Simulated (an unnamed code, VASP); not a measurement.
**Si: VASP beside the unnamed code**

The input INCAR:

```
SYSTEM = Si
ALGO = Normal
EDIFF = 1E-7
ENCUT = 520
GGA = PE
ISIF = 2
ISMEAR = 0
LASPH = .TRUE.
LCHARG = .TRUE.
LELF = .TRUE.
LREAL = .FALSE.
LVHAR = .TRUE.
LWAVE = .FALSE.
NBANDS = 26
NELM = 60
PREC = Accurate
SIGMA = 0.05
```

Contents of KPOINTS:

```
k-points
0
G
  10 10 3
  0 0 0
```

Contents of POSCAR:

```
Si
1.0
   -3.8510822046      0.0000000000      0.0000000000
   -1.9255411023     -3.3351350213      0.0000000000
   -1.6046175853     -1.1117116738     12.7293621948
Si
8
Direct
    0.1067168242      0.0311779878      0.9064660365
    0.2317168242      0.1978446545      0.4064660365
    0.6275501575      0.6145113212      0.1564660365
    0.5025501575      0.4478446545      0.6564660365
    0.3099498425      0.3021553455      0.0935339635
    0.1849498425      0.1354886788      0.5935339635
    0.5807831758      0.5521553455      0.3435339635
    0.4557831758      0.3854886788      0.8435339635
```

Input for the unnamed code:

```yaml
crystal:
  lattice:
    - [-3.8510822046, 0.0, 0.0]
    - [-1.9255411023, -3.3351350213, 0.0]
    - [-1.6046175853, -1.1117116738, 12.7293621948]
  atoms:
    - { symbol: Si, position: [0.1067168242, 0.0311779878, 0.9064660365] }
    - { symbol: Si, position: [0.2317168242, 0.1978446545, 0.4064660365] }
    - { symbol: Si, position: [0.6275501575, 0.6145113212, 0.1564660365] }
    - { symbol: Si, position: [0.5025501575, 0.4478446545, 0.6564660365] }
    - { symbol: Si, position: [0.3099498425, 0.3021553455, 0.0935339635] }
    - { symbol: Si, position: [0.1849498425, 0.1354886788, 0.5935339635] }
    - { symbol: Si, position: [0.5807831758, 0.5521553455, 0.3435339635] }
    - { symbol: Si, position: [0.4557831758, 0.3854886788, 0.8435339635] }
basis:
  ecutwfc: 420
kpoints:
  mp_grid: { grid: [10, 10, 3] }
hamiltonian:
  xc: pbe
  pseudopotentials: { kind: paw, paw: { folder: soft_1 } }
scf:
  occupations: { method: gaussian, width: 0.05 }
output:
  forces: true
  stress: true
  eigenvalues: true
```

Alike in both runs: task single point; functional PBE; k mesh 10 × 10 × 3; occupations gaussian, width 0.05 eV; no spin polarisation.

|  | VASP | unnamed code |
| --- | --- | --- |
| version | VASP 6.6.1 | unnamed code |
| potentials or method | VASP PAW PBE potentials, release 64 (Si), cutoff 520 eV | scalar-relativistic, plane waves, PAW |
| valence electrons in the cell | 32 | 32 |

The unnamed code gave:

```
gap on the k mesh at the Fermi level (eV)                     : none
pressure (GPa)                                                : -0.8
traceless stress, the component that is largest in VASP (GPa) : 1.41
rms of the force components (eV/Å)                            : 0.200
```

Q: Which values does VASP return?

A: gap on the k mesh at the Fermi level (eV): none; pressure (GPa): -0.9; traceless stress, the component that is largest in VASP (GPa): 1.41; rms of the force components (eV/Å): 0.199.

Atom by atom the forces differ by 0.002 eV/Å (rms over components). A gap of «none» marks a metal or a gap that the smearing closes.

How long it took:

- unnamed code: 55 s of wall time on 2 threads of an Arm Neoverse N1, started by `dft run input.yaml --threads 2 --pin off --max-ram 4096MiB --backend cpu --events-out ev --progress --plain --runs-dir out`.

Each run was timed once on a host shared with other jobs, which can slow it. A run may also have computed things that aren't shown. The unnamed code was a development build.
